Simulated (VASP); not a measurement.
## Gap, carriers and strain in NaCl

The runs below take NaCl at its given cell and follow the band edges through several levels. The start is a computed cell from the Materials Project.

Main program and level: VASP 6.6.1; PBEsol; plane waves and PAW (Na_pv, Cl), in the first sound run; inputs show where later runs differ.

### 1. Set-up

Symmetry: Pm-3m, No. 221, cubic system. Conventional cell: a = 3.502 Å, b = 3.502 Å, c = 3.502 Å, α = 90.00°, β = 90.00°, γ = 90.00°. Na has 8 Cl at 3.03 Å nearest. Cl has 8 Na at 3.03 Å nearest. Farther neighbours and most contacts between anions are not listed.

### 2. Relaxation of the atoms

The cell is kept as given; the atoms are relaxed first, so that no residual force shifts the band edges.

File INCAR:

```
SYSTEM = NaCl
PREC = Accurate
ENCUT = 400
EDIFF = 1E-06
NELM = 100
ISMEAR = 0
SIGMA = 0.02
LREAL = .FALSE.
ALGO = Normal
GGA = PS
NBANDS = 13
LORBIT = 11
LWAVE = .FALSE.
LCHARG = .FALSE.
KPAR = 4
IBRION = 2
NSW = 40
ISIF = 2
EDIFFG = -0.005
```

File POSCAR:

```
NaCl
1.0
    3.5021900000      0.0000000000      0.0000000000
    0.0000000000      3.5021900000      0.0000000000
    0.0000000000      0.0000000000      3.5021900000
Na Cl
1 1
Direct
    0.0000000000      0.0000000000      0.0000000000
    0.5000000000      0.5000000000      0.5000000000
```

File KPOINTS:

```
Automatic mesh
0
Gamma
8 8 8
0 0 0
```

PAW data sets: Na_pv and Cl (PBE family, release 64).

The run is started by

```bash
> mpirun -np 4 vasp_std
```

The program printed:

```text
[banner, memory and clock lines left out]
running    4 mpi-ranks, on    1 nodes
 distrk:  each k-point on    1 cores,    4 groups
 distr:  one band on    1 cores,    1 groups

 POSCAR found type information on POSCAR NaCl
 POSCAR found :  2 types and       2 ions
|                                                                             |
|               ----> ADVICE to this user running VASP <----                  |
|                                                                             |
|     You enforced a specific xc type in the INCAR file but a different       |
|     [... a line on the potential file left out ...]
|     I HOPE YOU KNOW WHAT YOU ARE DOING!                                     |
|                                                                             |

 LDA part: xc-table for (Slater+PW92), standard interpolation
 POSCAR, INCAR and KPOINTS ok, starting setup
 FFT: planning ... GRIDC
 FFT: planning ... GRID_SOFT
 FFT: planning ... GRID
 WAVECAR not read
 entering main loop
       N       E                     dE             d eps       ncg     rms          rms(c)
DAV:   1     0.849892987224E+02    0.84989E+02   -0.62759E+03   931   0.915E+02
DAV:   2    -0.684413203844E+00   -0.85674E+02   -0.78650E+02  1024   0.236E+02
DAV:   3    -0.683900285551E+01   -0.61546E+01   -0.61188E+01  1155   0.644E+01
DAV:   4    -0.693562467707E+01   -0.96622E-01   -0.96578E-01  1005   0.893E+00
DAV:   5    -0.693780274740E+01   -0.21781E-02   -0.21780E-02  1151   0.130E+00    0.212E+00
DAV:   6    -0.674989123242E+01    0.18791E+00   -0.26777E-01  1146   0.386E+00    0.143E+00
DAV:   7    -0.672409816898E+01    0.25793E-01   -0.75217E-02  1235   0.193E+00    0.950E-01
DAV:   8    -0.672307560394E+01    0.10226E-02   -0.87467E-03   955   0.934E-01    0.348E-01
DAV:   9    -0.672289823942E+01    0.17736E-03   -0.37437E-04  1085   0.150E-01    0.187E-01
DAV:  10    -0.672292155666E+01   -0.23317E-04   -0.21659E-04  1005   0.906E-02    0.226E-02
DAV:  11    -0.672291857267E+01    0.29840E-05   -0.11951E-05  1065   0.268E-02    0.594E-03
DAV:  12    -0.672291864332E+01   -0.70652E-07   -0.90919E-07  1020   0.678E-03
   1 F= -.67229186E+01 E0= -.67229186E+01  d E =-.672292E+01
 curvature:   0.00 expect dE= 0.000E+00 dE for cont linesearch  0.000E+00
 trial: gam= 0.00000 g(F)=  0.000E+00 g(S)=  0.000E+00 ort = 0.000E+00 (trialstep = 0.100E+01)
 search vector abs. value=  0.100E-09
 reached required accuracy - stopping structural energy minimisation
```

The job ended after 3 s (4 MPI ranks of AMD EPYC 9R14 (Zen 4), shared host; peak memory 0.43 GiB; 8.5 s of CPU time).

The logs omit lines about the potential files and the build; timing stands in the text.

Parts of OUTCAR (step 2):

```text
ion  position               nearest neighbor table
   1  0.000  0.000  0.000-
   2  0.500  0.500  0.500-

  LATTYP: Found a simple cubic cell.
 ALAT       =     3.5021900000

 Subroutine GETGRP returns: Found 48 space group operations
 (whereof 48 operations were pure point group operations)

The static configuration has the point symmetry O_h .

 Found     35 irreducible k-points:

   k-points           NKPTS =     35   k-points in BZ     NKDIM =     35   number of bands    NBANDS=     13

   dimension x,y,z NGX =    24 NGY =   24 NGZ =   24
   dimension x,y,z NGXF=    48 NGYF=   48 NGZF=   48

   ENCUT  =  400.0 eV  29.40 Ry    5.42 a.u.   5.71  5.71  5.71*2*pi/ulx,y,z

   NELECT =      14.0000    total number of electrons

 k-points in reciprocal lattice and weights: Automatic mesh
   0.00000000  0.00000000  0.00000000       0.002
   0.12500000  0.00000000  0.00000000       0.012
   0.25000000  0.00000000  0.00000000       0.012
   0.37500000  0.00000000  0.00000000       0.012
   0.50000000  0.00000000  0.00000000       0.006
   0.12500000  0.12500000  0.00000000       0.023
   0.25000000  0.12500000  0.00000000       0.047
   0.37500000  0.12500000  0.00000000       0.047
   0.50000000  0.12500000  0.00000000       0.023
[...]
0.50000000  0.50000000  0.37500000       0.012
   0.50000000  0.50000000  0.50000000       0.002

 average (electrostatic) potential at core
       1 -47.2065       2 -93.1126

 E-fermi :   0.4802

 k-point     1 :       0.0000    0.0000    0.0000
  band No.  band energies     occupation
    ...
      3     -21.5099      2.00000
      4     -13.0002      2.00000
      5      -0.1287      2.00000
      6      -0.1287      2.00000
      7      -0.1287      2.00000
      8       4.2061      0.00000
      9       8.7804      0.00000
     10       8.7804      0.00000
     11      15.9541      0.00000
     12      15.9541      0.00000
    ...

 k-point     2 :       0.1250    0.0000    0.0000
  band No.  band energies     occupation
    ...
      3     -21.5095      2.00000
      4     -12.9501      2.00000
      5      -0.6344      2.00000
      6      -0.0953      2.00000
      7      -0.0953      2.00000
      8       4.6607      0.00000
      9       8.9527      0.00000
     10       9.1168      0.00000
     11      14.6474      0.00000
     12      14.6474      0.00000
    ...

 k-point     3 :       0.2500    0.0000    0.0000
  band No.  band energies     occupation
    ...
      3     -21.5084      2.00000
      4     -12.8248      2.00000
      5      -1.5857      2.00000
      6      -0.0125      2.00000
      7      -0.0125      2.00000
      8       5.5676      0.00000
      9       9.4563      0.00000
     10       9.6102      0.00000
     11      13.3353      0.00000
     12      13.3353      0.00000
    ...

  Total       -0.3731623     -0.3731623     -0.3731623      0.0000000      0.0000000     -0.0000000
  in kB      -13.9183991    -13.9183991    -13.9183991      0.0000000      0.0000000     -0.0000000
  external PRESSURE =     -13.9183991 kB  Pullay stress =       0.0000000 kB

  energy-cutoff  :      400.00
  volume of cell :       42.96
      direct lattice vectors                 reciprocal lattice vectors
     3.502190000  0.000000000  0.000000000     0.285535622  0.000000000  0.000000000
     0.000000000  3.502190000  0.000000000     0.000000000  0.285535622  0.000000000
     0.000000000  0.000000000  3.502190000     0.000000000  0.000000000  0.285535622

 POSITION                                       TOTAL-FORCE (eV/Angst)
 -----------------------------------------------------------------------------------
      0.00000      0.00000      0.00000         0.000000      0.000000      0.000000
      1.75110      1.75110      1.75110         0.000000      0.000000      0.000000
 -----------------------------------------------------------------------------------
    total drift:                                0.000000     -0.000000     -0.000000

  FREE ENERGIE OF THE ION-ELECTRON SYSTEM (eV)
  ---------------------------------------------------
  free  energy   TOTEN  =        -6.7229186433 eV

  energy  without entropy=       -6.7229186433  energy(sigma->0) =       -6.72291864

 reached required accuracy - stopping structural energy minimisation

 total charge
# of ion       s       p       d       tot
------------------------------------------
    1        0.034   5.972   0.000   6.006
    2        1.582   3.529   0.000   5.111
--------------------------------------------------
tot          1.617   9.500   0.000  11.117

[... 3 further parts left out ...]
```

CONTCAR:

```
NaCl
   1.00000000000000
     3.5021900000000001    0.0000000000000000    0.0000000000000000
     0.0000000000000000    3.5021900000000001    0.0000000000000000
     0.0000000000000000    0.0000000000000000    3.5021900000000001
  Na              Cl
     1     1
Direct
     0.0000000000000000    0.0000000000000000    0.0000000000000000
     0.5000000000000000    0.5000000000000000    0.5000000000000000
```

The gap is read on the k-mesh alone, so it is an upper bound where the band edges lie off the mesh. The PAW data sets were made with PBE, which is usual practice but a small mismatch for other functionals. The run keeps the 48 symmetry operations of its start, so it cannot find a distortion of lower symmetry.

The forces vanish from the start, and no atom moves.

This step gave:

```yaml
electronic_steps: 12
electrons: 14
bands: 13
irreducible_k_points: 35
symmetry_operations: 48
free_energy_toten: -6.723 eV
fermi_energy: 0.4802 eV
pressure: -1.392 GPa
metallic: no
valence_top_at_k: 0.5, 0.5, 0
conduction_bottom_at_k: 0, 0, 0
least_direct_gap_at_k: 0, 0, 0
gap_on_the_k_mesh: 3.835 eV
least_direct_gap_on_the_k_mesh: 4.335 eV
```

### 3. Bands on a dense mesh

A dense even mesh and a path are solved together, since either alone can miss a band edge.

INCAR: that of step 2 with these lines changed.

```diff
@@ -10,3 +10,3 @@
 GGA = PS
-NBANDS = 13
+NBANDS = 19
 LORBIT = 11
@@ -15,5 +15,2 @@
 KPAR = 4
-IBRION = 2
-NSW = 40
 ISIF = 2
-EDIFFG = -0.005
```

POSCAR is that of step 2.

File KPOINTS:

```
Automatic mesh
0
Gamma
12 12 12
0 0 0
```

File KPOINTS_OPT:

```
Line mode
24
Line-mode
Reciprocal
  0.00000000   0.00000000   0.00000000 GAMMA
  0.00000000   0.50000000   0.00000000 X

  0.00000000   0.50000000   0.00000000 X
  0.50000000   0.50000000   0.00000000 M

  0.50000000   0.50000000   0.00000000 M
  0.00000000   0.00000000   0.00000000 GAMMA

  0.00000000   0.00000000   0.00000000 GAMMA
  0.50000000   0.50000000   0.50000000 R

  0.50000000   0.50000000   0.50000000 R
  0.00000000   0.50000000   0.00000000 X

  0.50000000   0.50000000   0.00000000 M
  0.50000000   0.50000000   0.50000000 R
```

The run is started by

```bash
> mpirun -np 4 vasp_std
```

The program printed:

```text
[banner, memory and clock lines left out]
running    4 mpi-ranks, on    1 nodes
 distrk:  each k-point on    1 cores,    4 groups
 distr:  one band on    1 cores,    1 groups

 POSCAR found type information on POSCAR NaCl
 POSCAR found :  2 types and       2 ions
 [... a notice as in an earlier step ...]

 LDA part: xc-table for (Slater+PW92), standard interpolation
 POSCAR, INCAR and KPOINTS ok, starting setup
 FFT: planning ... GRIDC
 FFT: planning ... GRID_SOFT
 FFT: planning ... GRID
 WAVECAR not read
 entering main loop
       N       E                     dE             d eps       ncg     rms          rms(c)
DAV:   1     0.968614846830E+02    0.96861E+02   -0.56633E+03  3228   0.638E+02
DAV:   2     0.168783160126E+00   -0.96693E+02   -0.88031E+02  3669   0.208E+02
DAV:   3    -0.684766061293E+01   -0.70164E+01   -0.69576E+01  4052   0.544E+01
DAV:   4    -0.693662891231E+01   -0.88968E-01   -0.88914E-01  3883   0.621E+00
DAV:   5    -0.693788254522E+01   -0.12536E-02   -0.12535E-02  3900   0.771E-01    0.212E+00
DAV:   6    -0.674977459872E+01    0.18811E+00   -0.18999E-01  3996   0.265E+00    0.141E+00
DAV:   7    -0.672421948736E+01    0.25555E-01   -0.59805E-02  4420   0.135E+00    0.976E-01
DAV:   8    -0.672323973596E+01    0.97975E-03   -0.95214E-03  3384   0.672E-01    0.426E-01
DAV:   9    -0.672294931922E+01    0.29042E-03   -0.45061E-04  3893   0.112E-01    0.206E-01
DAV:  10    -0.672296407635E+01   -0.14757E-04   -0.14530E-04  3928   0.540E-02    0.171E-02
DAV:  11    -0.672296355152E+01    0.52482E-06   -0.43018E-06  3707   0.123E-02
   1 F= -.67229636E+01 E0= -.67229636E+01  d E =-.231358E-30
 Start KPOINTS_OPT (optional k-point list driver)
k-point batch [1-84\144]
       N       E                     dE             ncg
DAV:   1    -0.467141133735E+04   -0.26670E+05     3280
DAV:   2    -0.127310230807E+05   -0.80596E+04     3503
DAV:   3    -0.133338742170E+05   -0.60285E+03     3860
DAV:   4    -0.133415535898E+05   -0.76794E+01     3855
DAV:   5    -0.133416561169E+05   -0.10253E+00     3743
DAV:   6    -0.133416584967E+05   -0.23798E-02     3943
DAV:   7    -0.133416585647E+05   -0.68006E-04     3927
DAV:   8    -0.133416585665E+05   -0.17988E-05     3070
DAV:   9    -0.133416585668E+05   -0.28884E-06     2264
k-point batch [85-144\144]
       N       E                     dE             ncg
DAV:   1    -0.721666548428E+03   -0.31910E+05     2370
DAV:   2    -0.655521242450E+04   -0.58335E+04     2785
DAV:   3    -0.695417741417E+04   -0.39896E+03     2950
DAV:   4    -0.695902485445E+04   -0.48474E+01     2878
DAV:   5    -0.695908736985E+04   -0.62515E-01     2905
DAV:   6    -0.695908874257E+04   -0.13727E-02     2801
DAV:   7    -0.695908877968E+04   -0.37111E-04     2897
DAV:   8    -0.695908878064E+04   -0.96035E-06     2367
```

Run time: 12 s. Hardware: 4 MPI ranks; peak memory 0.61 GiB; 46 s of CPU time.

Parts of OUTCAR (step 3):

```text
The static configuration has the point symmetry O_h .

 Found     84 irreducible k-points:

   k-points           NKPTS =     84   k-points in BZ     NKDIM =     84   number of bands    NBANDS=     19

   NELECT =      14.0000    total number of electrons

 E-fermi :   0.5262

 k-point     1 :       0.0000    0.0000    0.0000
  band No.  band energies     occupation
    ...
      3     -21.5093      2.00000
      4     -13.0001      2.00000
      5      -0.1286      2.00000
      6      -0.1286      2.00000
      7      -0.1286      2.00000
      8       4.2059      0.00000
      9       8.7802      0.00000
     10       8.7802      0.00000
     11      15.9541      0.00000
     12      15.9541      0.00000
    ...

 k-point     2 :       0.0833    0.0000    0.0000
  band No.  band energies     occupation
    ...
      3     -21.5091      2.00000
      4     -12.9774      2.00000
      5      -0.3726      2.00000
      6      -0.1134      2.00000
      7      -0.1134      2.00000
      8       4.4249      0.00000
      9       8.8571      0.00000
     10       8.9399      0.00000
     11      15.1332      0.00000
     12      15.1332      0.00000
    ...

  Total       -0.3777927     -0.3777927     -0.3777927      0.0000000     -0.0000000      0.0000000
  in kB      -14.0911042    -14.0911042    -14.0911042      0.0000000     -0.0000000      0.0000000
  external PRESSURE =     -14.0911042 kB  Pullay stress =       0.0000000 kB

 POSITION                                       TOTAL-FORCE (eV/Angst)
 -----------------------------------------------------------------------------------
      0.00000      0.00000      0.00000         0.000000      0.000000      0.000000
      1.75110      1.75110      1.75110         0.000000      0.000000      0.000000
 -----------------------------------------------------------------------------------
    total drift:                                0.000000      0.000000     -0.000000

  FREE ENERGIE OF THE ION-ELECTRON SYSTEM (eV)
  ---------------------------------------------------
  free  energy   TOTEN  =        -6.7229635515 eV

  energy  without entropy=       -6.7229635515  energy(sigma->0) =       -6.72296355

[... 7 parts as in an earlier step ...]

[... 6 further parts left out ...]
```

Numbers from this step:

```
electronic steps                  : 11
bands                             : 19
irreducible k points              : 84
Fermi energy                      : 0.5262 eV
pressure                          : -1.409 GPa
least gap on mesh and path        : 3.834 eV
least direct gap on mesh and path : 4.334 eV
```

The electronic bands at the labelled points (eV, zero at the valence-band top; v1 is the highest filled band, c1 the lowest empty one):

```tsv
point	v3	v2	v1	c1	c2	c3	c4
Γ	-0.50	-0.50	-0.50	3.83	8.41	8.41	15.58
0.48 of the way	-1.88	-0.39	-0.39	5.11	9.03	9.22	13.06
X	-3.00	-0.26	-0.26	6.74	8.49	10.38	11.77
0.48 of the way	-2.71	-1.34	-0.14	6.93	8.00	10.66	11.33
M	-2.31	-2.31	0.00	5.42	9.73	10.87	10.87
0.48 of the way	-1.91	-1.59	-0.25	6.37	8.55	10.19	11.73
Γ	-0.50	-0.50	-0.50	3.83	8.41	8.41	15.58
0.48 of the way	-1.68	-1.31	-1.31	6.79	9.35	9.35	11.34
R	-1.88	-1.88	-1.88	6.96	6.96	6.96	11.66
0.52 of the way	-2.45	-1.25	-1.11	6.98	8.37	8.78	12.14
X	-3.00	-0.26	-0.26	6.74	8.49	10.38	11.77
jump to M	-2.31	-2.31	0.00	5.42	9.73	10.87	10.87
0.52 of the way	-2.09	-2.09	-1.10	6.10	8.21	8.21	12.39
R	-1.88	-1.88	-1.88	6.96	6.96	6.96	11.66
```

Of the projections kept (Na, Cl), the largest for each band there; the rest of the weight can lie on other orbitals:

```tsv
point	v3	v2	v1	c1	c2	c3	c4
Γ	Cl 0.99	Cl 0.99	Cl 0.99	Na 0.58	-	-	Na 0.67
X	Cl 0.93	Cl 1.00	Cl 1.00	Na 0.51	Cl 0.55	-	Na 1.00
M	Cl 0.97	Cl 0.97	Cl 1.00	Na 1.00	Cl 1.00	Cl 0.59	Cl 0.59
Γ	Cl 0.99	Cl 0.99	Cl 0.99	Na 0.58	-	-	Na 0.68
R	Cl 1.00	Cl 1.00	Cl 1.00	Na 1.00	Na 1.00	Na 1.00	Na 1.00
X	Cl 0.93	Cl 1.00	Cl 1.00	Na 0.51	Cl 0.55	-	Na 1.00
```

The electronic bands as a text plot (rows in eV, shown from -3.0 to 9.8 only):

```
    9.6 |    ++       +++     +       +++             +    +
    9.0 |  ++++      +   +    ++    ++   +          ++      +
    8.5 |+++   +++  +     ++++  ++++               +++  ++
    8.0 |         ++                      +       ++  ++     +
    7.4 |         +                        ++    ++  +++      ++
    6.9 |       ++ +                    +++++++++++++   ++     ++
    6.4 |     ++    +     ++++         +                     ++
    5.8 |    +       ++  +            +                    ++
    5.3 |   +          ++     +      +                    +
    4.8 |  +                   +    +
    4.2 | +                     ++ +
    3.7 |+                        +
    3.1 |
    2.6 |
    2.1 |
    1.5 |
    1.0 |
    0.5 |
   -0.1 |     ****************                          ***
   -0.6 |*****   **           ********                **   **
   -1.1 | **       *          **     ****          ***       *
   -1.7 |   *       *      ****       **************          ***
   -2.2 |    *       ********                    ****     ******
   -2.7 |     ********                               *****
         Γ      X      M          Γ            R        X|M     R
```

At this level the gap is 3.83 eV.

The path shows an indirect gap of 3.83 eV (valence top at M, conduction bottom at Γ). The least direct gap is 4.33 eV.

(Continued in part 2 of 6.)

[Lines on the potential files, build, host, timing and source positions are cut from VASP's logs without a mark.]

[Logs are printed without paths, hosts, clocks, repeated set-up lines and the standing remarks that a program may print on its own settings, such as how far it seeks lower states.]

[Hosts, paths, dates, database ids (printed as entryN), source tags and the programs' standing remarks are cut or masked in the printed files.]

[In band tables of VASP the shares of atoms and orbitals are scaled to a sum of 1 inside the atoms' spheres.]
